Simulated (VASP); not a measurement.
# YSn3 (Fm-3m) in VASP: further runs

The runs below take YSn3 through single point, with r2SCAN.

All numbers are computed with VASP 6.6.1; they aren't measurements. Logs are shortened: lines on timing, memory, paths and dates and some standing lists are left out, and cuts for length are marked.

## 1. The cell of the first run

It takes space group Fm-3m (No. 225, cubic). The conventional cell has a = 7.432 Å, b = 7.432 Å, c = 7.432 Å, α = 90.00°, β = 90.00°, γ = 90.00°. Y (site symmetry m-3m) has 14 Sn at 3.22 to 3.72 Å within 4.2 Å. Sn (site symmetry m-3m) has 8 Sn at 3.22 Å and 6 Y at 3.72 Å within 4.2 Å. Sn (site symmetry -43m) has 4 Y at 3.22 Å and 10 Sn at 3.22 to 3.72 Å within 4.2 Å.

## 2. Single point, r2SCAN

Input file POSCAR:

```
YSn3
1.0
    0.0000000000      3.7160576613      3.7160576613
    3.7160576613      0.0000000000      3.7160576613
    3.7160576613      3.7160576613      0.0000000000
Y Sn
1 3
Direct
    0.0000000000      0.0000000000      0.0000000000
    0.5000000000      0.5000000000      0.5000000000
    0.2500000000      0.2500000000      0.2500000000
    0.7500000000      0.7500000000      0.7500000000
```

Input file INCAR.step1:

```
ALGO = Normal ; EDIFF = 1E-4
ENCUT = 520 ; GGA = PE
ISMEAR = -1 ; LASPH = True
LCHARG = False ; LREAL = False
LWAVE = True ; NBANDS = 34
NELM = 60 ; PREC = Accurate
SIGMA = 0.1
```

Input file INCAR.step2:

```
ALGO = Normal ; EDIFF = 1E-6
ENCUT = 520 ; ISIF = 2
ISMEAR = -1 ; ISTART = 1
LASPH = True ; LCHARG = False
LMIXTAU = True ; LREAL = False
LWAVE = False ; METAGGA = R2SCAN
NBANDS = 34 ; NELM = 60
PREC = Accurate ; SIGMA = 0.1
```

Input file KPOINTS:

```
k-points
0
Gamma
  5 5 5
```

Potentials or basis: VASP PAW PBE potentials, release 64 (Y_sv, Sn_d).

Command:

```console
$ cat potpaw_PBE.64/Y_sv/POTCAR potpaw_PBE.64/Sn_d/POTCAR > POTCAR
$ cp INCAR.step1 INCAR
$ mpirun -np 1 vasp_std > vasp.out
$ cp INCAR.step2 INCAR
$ mpirun -np 1 vasp_std > vasp.out
```

OUTCAR:

```text
EDIFF = 1E-6
   ENCUT = 520
   ISIF = 2
   ISMEAR = -1
   ISTART = 1
   LASPH = True
   LREAL = False
   METAGGA = R2SCAN
   NELM = 60
   PREC = Accurate

 ion  position               nearest neighbor table
   1  0.000  0.000  0.000-   3 3.22   4 3.22   4 3.22   4 3.22   4 3.22   3 3.22   3 3.22   3 3.22
                             2 3.72   2 3.72   2 3.72   2 3.72   2 3.72   2 3.72
   2  0.500  0.500  0.500-   3 3.22   4 3.22   3 3.22   3 3.22   3 3.22   4 3.22   4 3.22   4 3.22
                             1 3.72   1 3.72   1 3.72   1 3.72   1 3.72   1 3.72
   3  0.250  0.250  0.250-   1 3.22   2 3.22   1 3.22   1 3.22   1 3.22   2 3.22   2 3.22   2 3.22
                             4 3.72   4 3.72   4 3.72   4 3.72   4 3.72   4 3.72
   4  0.750  0.750  0.750-   1 3.22   2 3.22   2 3.22   2 3.22   2 3.22   1 3.22   1 3.22   1 3.22
                             3 3.72   3 3.72   3 3.72   3 3.72   3 3.72   3 3.72

  LATTYP: Found a face centered cubic cell.
 ALAT       =     7.4321153226

  Lattice vectors:

 A1 = (   0.0000000000,   3.7160576613,   3.7160576613)
 A2 = (   3.7160576613,   0.0000000000,   3.7160576613)
 A3 = (   3.7160576613,   3.7160576613,   0.0000000000)

Analysis of symmetry for initial positions (statically):
=====================================================================
 Subroutine PRICEL returns:
 Original cell was already a primitive cell.

 Routine SETGRP: Setting up the symmetry group for a
 face centered cubic supercell.

 Subroutine GETGRP returns: Found 48 space group operations
 (whereof 48 operations were pure point group operations)
 out of a pool of 48 trial point group operations.

The static configuration has the point symmetry O_h .

Analysis of symmetry for dynamics (positions and initial velocities):
=====================================================================
 Subroutine PRICEL returns:
 Original cell was already a primitive cell.

 Routine SETGRP: Setting up the symmetry group for a
 face centered cubic supercell.

 Subroutine GETGRP returns: Found 48 space group operations
 (whereof 48 operations were pure point group operations)
 out of a pool of 48 trial point group operations.

The dynamic configuration has the point symmetry O_h .

 Subroutine INISYM returns: Found 48 space group operations
 (whereof 48 operations are pure point group operations),
 and found     1 'primitive' translations

----------------------------------------------------------------------------------------

                                     Primitive cell

  volume of cell :     102.6307

  direct lattice vectors                    reciprocal lattice vectors
     0.000000000  3.716057661  3.716057661    -0.134551195  0.134551195  0.134551195
     3.716057661  0.000000000  3.716057661     0.134551195 -0.134551195  0.134551195
     3.716057661  3.716057661  0.000000000     0.134551195  0.134551195 -0.134551195

  length of vectors
     5.255299143  5.255299143  5.255299143     0.233049506  0.233049506  0.233049506

  position of ions in fractional coordinates (direct lattice)
     0.000000000  0.000000000  0.000000000
     0.500000000  0.500000000  0.500000000
     0.250000000  0.250000000  0.250000000
     0.750000000  0.750000000  0.750000000

  ion indices of the primitive-cell ions
   primitive index   ion index
                 1           1
                 2           2
                 3           3
                 4           4

----------------------------------------------------------------------------------------

 KPOINTS: k-points

Automatic generation of k-mesh.
 Grid dimensions read from file:
 generate k-points for:    5    5    5

 Generating k-lattice:

  Cartesian coordinates                     Fractional coordinates (reciprocal lattice)
    -0.026910239  0.026910239  0.026910239     0.200000000  0.000000000  0.000000000
     0.026910239 -0.026910239  0.026910239     0.000000000  0.200000000  0.000000000
     0.026910239  0.026910239 -0.026910239     0.000000000  0.000000000  0.200000000

  Length of vectors
     0.046609901  0.046609901  0.046609901

  Shift w.r.t. Gamma in fractional coordinates (k-lattice)
     0.000000000  0.000000000  0.000000000

 Subroutine IBZKPT returns following result:
 ===========================================

 Found     10 irreducible k-points:

 Following reciprocal coordinates:
            Coordinates               Weight
  0.000000  0.000000  0.000000      1.000000
  0.200000  0.000000  0.000000      8.000000
  0.400000  0.000000  0.000000      8.000000
  0.200000  0.200000  0.000000      6.000000
  0.400000  0.200000  0.000000     24.000000
 -0.400000  0.200000  0.000000     24.000000
 -0.200000  0.200000  0.000000     12.000000
  0.400000  0.400000  0.000000      6.000000
 -0.400000  0.400000  0.000000     12.000000
 -0.400000  0.400000  0.200000     24.000000
   k-points           NKPTS =     10   k-points in BZ     NKDIM =     10   number of bands    NBANDS=     34
   number of dos      NEDOS =    301   number of ions     NIONS =      4
   total plane-waves  NPLWV =  64000
   dimension x,y,z NGX =    40 NGY =   40 NGZ =   40
   dimension x,y,z NGXF=    80 NGYF=   80 NGZF=   80
   ions per type =               1   3
   NGX,Y,Z   is equivalent  to a cutoff of  12.65, 12.65, 12.65 a.u.
   NGXF,Y,Z  is equivalent  to a cutoff of  25.31, 25.31, 25.31 a.u.
 SYSTEM =  unknown system
   PREC   = accura    normal or accurate (medium, high low for compatibility)
   ISTART =      1    job   : 0-new  1-cont  2-samecut
   ICHARG =      0    charge: 1-file 2-atom 10-const
   ISPIN  =      1    spin polarized calculation?
   LNONCOLLINEAR =      F non collinear calculations
   LSORBIT =      F    spin-orbit coupling
   LASPH  =      T    aspherical Exc in radial PAW
   ENCUT  =  520.0 eV  38.22 Ry    6.18 a.u.   9.77  9.77  9.77*2*pi/ulx,y,z
   NELM   =     60;   NELMIN=  2; NELMDL=  0     # of ELM steps
   EDIFF  = 0.1E-05   stopping-criterion for ELM
   LREAL  =      F    real-space projection
   EDIFFG = 0.1E-04   stopping-criterion for IOM
   NSW    =      0    number of steps for IOM
   IBRION =     -1    ionic relax: 0-MD 1-quasi-New 2-CG
   NFREE  =      0    steps in history (QN), initial steepest desc. (CG)
   ISIF   =      2    stress and relaxation
   ISYM   =      2    0-nonsym 1-usesym 2-fastsym
   POTIM  = 0.5000    time-step for ionic-motion
   TEBEG  =    0.0;   TEEND  =   0.0 temperature during run
   PSTRESS=    0.0 pullay stress
   NELECT =      53.0000    total number of electrons
   NUPDOWN=      -1.0000    fix difference up-down
   EMIN   =  10.00;   EMAX   =-10.00  energy-range for DOS
   EFERMI =   0.00;   METHOD = LEGACY
   ISMEAR =    -1;   SIGMA  =   0.10  broadening in eV -4-tet -1-fermi 0-gaus
   EFERMI_NEDOS =   21; number of points for ismear=-14 and -15
   IALGO  =     38    algorithm
   IMIX   =      4    mixing-type and parameters
     AMIX     =   0.40;   BMIX     =  1.00
     AMIX_MAG =   1.60;   BMIX_MAG =  1.00
  volume/ion in A,a.u.               =      25.66       173.15
  Fermi-wavevector in a.u.,A,eV,Ry     =   1.313432  2.482027 23.471469  1.725104
  Thomas-Fermi vector in A             =   2.443755
   LORBIT       =      0    0 simple, 1 ext, 2 COOP (PROOUT), +10 PAW based schemes
   METAGGA = R2SCAN    functional components
   LHFCALC =     F    Hartree Fock is set to
   AEXX    =    0.0000 exact exchange contribution
   IVDW    =     0    specifies the selected vdW correction
   LEPSILON=     F    determine dielectric tensor
   LRPA    =     F    only Hartree local field effects (RPA)
 non-spin polarized calculation
  energy-cutoff  :      520.00
  volume of cell :      102.63
 maximum number of plane-waves:      2782
   NGX = 19   NGY = 19   NGZ = 19

 number of electron      53.0000022 magnetization

 Free energy of the ion-electron system (eV)
  ---------------------------------------------------
  ext. energy  EPLUGINS =         0.00000000
  ---------------------------------------------------
  free energy    TOTEN  =       -94.90945424 eV

  energy without entropy =      -94.80090606  energy(sigma->0) =      -94.85518015

 E-fermi :   7.9488     XC(G=0): -11.4803

 val. band max:        7.9018771982   @ k =  -0.4000   0.4000   0.0000
 cond. band min:       7.9950478422   @ k =   0.4000   0.2000   0.0000
 fundamental gap:      0.0931706440
 Fermi energy:         7.9488231761

 k-point     1 :       0.0000    0.0000    0.0000
  band No.  band energies     occupation
      1     -36.8852      2.00000
      2     -16.2733      2.00000
      3     -16.2732      2.00000
      4     -16.2732      2.00000
      5     -14.3744      2.00000
      6     -14.3744      2.00000
[... 26 lines left out ...]
     33      10.1533      0.00000
     34      13.2697      0.00000

 k-point     2 :       0.2000    0.0000    0.0000
  band No.  band energies     occupation
      1     -36.8851      2.00000
      2     -16.2730      2.00000
      3     -16.2730      2.00000
      4     -16.2726      2.00000
      5     -14.3782      2.00000
      6     -14.3782      2.00000
[... 26 lines left out ...]
     33      10.1203      0.00000
     34      13.4382      0.00000

 k-point     3 :       0.4000    0.0000    0.0000
  band No.  band energies     occupation
      1     -36.8849      2.00000
      2     -16.2727      2.00000
      3     -16.2727      2.00000
      4     -16.2717      2.00000
      5     -14.3845      2.00000
      6     -14.3845      2.00000
[... 26 lines left out ...]
     33      11.9162      0.00000
     34      12.9443      0.00000

 k-point     4 :       0.2000    0.2000    0.0000
  band No.  band energies     occupation
      1     -36.8850      2.00000
      2     -16.2749      2.00000
      3     -16.2713      2.00000
      4     -16.2713      2.00000
      5     -14.3805      2.00000
      6     -14.3805      2.00000
[... 26 lines left out ...]
     33      11.0573      0.00000
     34      13.2400      0.00000

 k-point     5 :       0.4000    0.2000    0.0000
  band No.  band energies     occupation
      1     -36.8848      2.00000
      2     -16.2739      2.00000
      3     -16.2705      2.00000
      4     -16.2702      2.00000
      5     -14.3866      2.00000
      6     -14.3852      2.00000
[... 26 lines left out ...]
     33      12.2984      0.00000
     34      12.8228      0.00000

 k-point     6 :      -0.4000    0.2000    0.0000
  band No.  band energies     occupation
      1     -36.8848      2.00000
      2     -16.2717      2.00000
      3     -16.2715      2.00000
      4     -16.2708      2.00000
      5     -14.3880      2.00000
      6     -14.3837      2.00000
[... 26 lines left out ...]
     33      12.1276      0.00000
     34      12.5252      0.00000

 k-point     7 :      -0.2000    0.2000    0.0000
  band No.  band energies     occupation
      1     -36.8849      2.00000
      2     -16.2733      2.00000
      3     -16.2726      2.00000
      4     -16.2707      2.00000
      5     -14.3833      2.00000
      6     -14.3827      2.00000
[... 26 lines left out ...]
     33      11.3774      0.00000
     34      12.7036      0.00000

 k-point     8 :       0.4000    0.4000    0.0000
  band No.  band energies     occupation
      1     -36.8847      2.00000
      2     -16.2737      2.00000
      3     -16.2682      2.00000
      4     -16.2682      2.00000
      5     -14.3913      2.00000
      6     -14.3913      2.00000
[... 26 lines left out ...]
     33      11.8167      0.00000
     34      12.7164      0.00000

 k-point     9 :      -0.4000    0.4000    0.0000
  band No.  band energies     occupation
      1     -36.8847      2.00000
      2     -16.2721      2.00000
      3     -16.2690      2.00000
      4     -16.2687      2.00000
      5     -14.3922      2.00000
      6     -14.3874      2.00000
[... 26 lines left out ...]
     33      12.3802      0.00000
     34      12.4369      0.00000

 k-point    10 :      -0.4000    0.4000    0.2000
  band No.  band energies     occupation
      1     -36.8847      2.00000
      2     -16.2719      2.00000
      3     -16.2698      2.00000
      4     -16.2697      2.00000
      5     -14.3905      2.00000
      6     -14.3827      2.00000
[... 26 lines left out ...]
     33      12.1461      0.00000
     34      12.5291      0.00000

------------------------ aborting loop because EDIFF is reached ----------------------------------------

  FORCE on cell =-STRESS in cart. coord.  units (eV):
  Direction    XX          YY          ZZ          XY          YZ          ZX
  --------------------------------------------------------------------------------------
  -------------------------------------------------------------------------------------
  Total        2.9892211      2.9892211      2.9892211     -0.0000000     -0.0000000      0.0000000
  in kB       46.6650017     46.6650017     46.6650017     -0.0000000     -0.0000000      0.0000000
  external PRESSURE =      46.6650017 kB  Pullay stress =       0.0000000 kB

 VOLUME and BASIS-vectors are now :
 -----------------------------------------------------------------------------
  energy-cutoff  :      520.00
  volume of cell :      102.63
      direct lattice vectors                 reciprocal lattice vectors
     0.000000000  3.716057661  3.716057661    -0.134551195  0.134551195  0.134551195
     3.716057661  0.000000000  3.716057661     0.134551195 -0.134551195  0.134551195
     3.716057661  3.716057661  0.000000000     0.134551195  0.134551195 -0.134551195

 POSITION                                       TOTAL-FORCE (eV/Angst)
 -----------------------------------------------------------------------------------
      0.00000      0.00000      0.00000        -0.000000     -0.000000     -0.000000
      3.71606      3.71606      3.71606        -0.000000     -0.000000     -0.000000
      1.85803      1.85803      1.85803         0.000000      0.000000      0.000000
      5.57409      5.57409      5.57409         0.000000     -0.000000     -0.000000
 -----------------------------------------------------------------------------------
    total drift:                               -0.000000     -0.000000      0.000000

  FREE ENERGIE OF THE ION-ELECTRON SYSTEM (eV)
  ---------------------------------------------------
  free  energy   TOTEN  =       -94.9094542443 eV

  energy  without entropy=      -94.8009060643  energy(sigma->0) =      -94.85518015
```

Run time: 1.9 min. Hardware: 1 thread of Intel Xeon Platinum 8488C (Sapphire Rapids), shared host; peak memory 0.28 GiB.

What came out:

| Item | Value |
| --- | --- |
| Free energy | -94.9095 eV |
| Pressure | 4.7 GPa |
| Band gap on the k mesh | zero (an odd number of electrons rules out a gap without spin polarisation) |

Levels at points of the mesh, in eV from the Fermi level:
| k point | band 24 | band 25 | band 26 | band 27 | band 28 | band 29 | band 30 | band 31 |
| --- | --- | --- | --- | --- | --- | --- | --- | --- |
| (0.00, 0.00, 0.00) | -3.03 | -3.03 | -1.37 | -1.37 | -1.37 | 0.75 | 0.75 | 2.20 |

Caveat: the cell stands under pressure; the PAW data sets were made with another functional, which shifts forces and pressure a little; spin-orbit coupling is left out, which moves the levels of the heavy elements.

## 3. Single point, r2SCAN

This run uses another cell than the first one, of 26.40 Å³/atom.

Input file POSCAR:

```
YSn3
1.0
    0.0000000000      3.7516201825      3.7516201825
    3.7516201825      0.0000000000      3.7516201825
    3.7516201825      3.7516201825      0.0000000000
Y Sn
1 3
Direct
    0.0000000000      0.0000000000      0.0000000000
    0.5000000000      0.5000000000      0.5000000000
    0.2500000000      0.2500000000      0.2500000000
    0.7500000000      0.7500000000      0.7500000000
```

Input file INCAR.step1:

```
  PREC = Accurate
  ENCUT = 520
  ISMEAR = -1
  SIGMA = 0.1
  LREAL = F
  LASPH = T
  NELM = 80
  NBANDS = 34
  GGA = PE
  ALGO = Normal
  EDIFF = 1E-4
  LWAVE = T
  LCHARG = F
```

Input file INCAR.step2:

```
  PREC = Accurate
  ENCUT = 520
  EDIFF = 1E-7
  ISMEAR = -1
  SIGMA = 0.1
  LREAL = F
  LASPH = T
  NELM = 80
  ALGO = Normal
  ISIF = 2
  LWAVE = F
  LCHARG = T
  METAGGA = R2SCAN
  LMIXTAU = T
  LELF = T
  LVHAR = T
  NBANDS = 34
  ISTART = 1
```

Input file KPOINTS:

```
regular mesh
0
Gamma
  5 5 5
```

Potentials or basis: VASP PAW PBE potentials, release 64 (Y_sv, Sn_d).

Command:

```console
$ cat potpaw_PBE.64/Y_sv/POTCAR potpaw_PBE.64/Sn_d/POTCAR > POTCAR
$ cp INCAR.step1 INCAR
$ mpirun -np 1 vasp_std > vasp.out
$ cp INCAR.step2 INCAR
$ mpirun -np 1 vasp_std > vasp.out
```

Wall time 2.9 min (1 thread of Intel Xeon Platinum 8488C (Sapphire Rapids), shared host); peak memory 0.27 GiB.

It converged, with:

```yaml
Free_energy: -94.9783 eV
Pressure: 2.6 GPa
Band_gap_on_the_k_mesh: zero (an odd number of electrons rules out a gap without spin polarisation)
```

Levels at points of the mesh, in eV from the Fermi level:
```csv
k point,band 25,band 26,band 27,band 28,band 29,band 30
"(0.00, 0.00, 0.00)",-2.92,-1.31,-1.31,-1.31,0.78,0.78
```

Caveat: the PAW data sets were made with another functional, which shifts forces and pressure a little; spin-orbit coupling is left out, which moves the levels of the heavy elements.

## 4. Single point, r2SCAN

This run uses another cell than the first one, of 27.15 Å³/atom.

Input file POSCAR:

```
YSn3
1.0
    0.0000000000      3.7865209791      3.7865209791
    3.7865209791      0.0000000000      3.7865209791
    3.7865209791      3.7865209791      0.0000000000
Y Sn
1 3
Direct
    0.0000000000      0.0000000000      0.0000000000
    0.5000000000      0.5000000000      0.5000000000
    0.2500000000      0.2500000000      0.2500000000
    0.7500000000      0.7500000000      0.7500000000
```

Input file INCAR.step1:

```
PREC = Accurate
ENCUT = 520
ISMEAR = -1
SIGMA = 0.1
LREAL = F
LASPH = T
NELM = 100
NBANDS = 34
GGA = PE
ALGO = Normal
EDIFF = 1E-4
LWAVE = T
LCHARG = F
```

Input file INCAR.step2:

```
PREC = Accurate
ENCUT = 520
EDIFF = 1E-7
ISMEAR = -1
SIGMA = 0.1
LREAL = F
LASPH = T
NELM = 100
ALGO = Normal
ISIF = 2
LWAVE = F
LCHARG = F
METAGGA = R2SCAN
LMIXTAU = T
NBANDS = 34
ISTART = 1
```

Input file KPOINTS:

```
Automatic mesh
0
Gamma
  5 5 5
```

Command:

```console
$ cat potpaw_PBE.64/Y_sv/POTCAR potpaw_PBE.64/Sn_d/POTCAR > POTCAR
$ cp INCAR.step1 INCAR
$ mpirun -np 1 vasp_std > vasp.out
$ cp INCAR.step2 INCAR
$ mpirun -np 1 vasp_std > vasp.out
```

It took 2.4 min on 1 thread of Intel Xeon Platinum 8488C (Sapphire Rapids), shared host; peak memory 0.28 GiB.

Results (log left out):

| Quantity | Value |
| --- | --- |
| Free energy | -95.0121 eV |
| Pressure | 0.9 GPa |
| Band gap on the k mesh | zero (an odd number of electrons rules out a gap without spin polarisation) |

Levels at points of the mesh, in eV from the Fermi level:
| k point | band 25 | band 26 | band 27 | band 28 | band 29 | band 30 |
| --- | --- | --- | --- | --- | --- | --- |
| (0.00, 0.00, 0.00) | -2.83 | -1.26 | -1.26 | -1.26 | 0.81 | 0.81 |

Caveat: the PAW data sets were made with another functional, which shifts forces and pressure a little; spin-orbit coupling is left out, which moves the levels of the heavy elements.

(Continued in part 2 of 2.)

The gap in the log of VASP goes by the Fermi energy; the results here count the filled bands.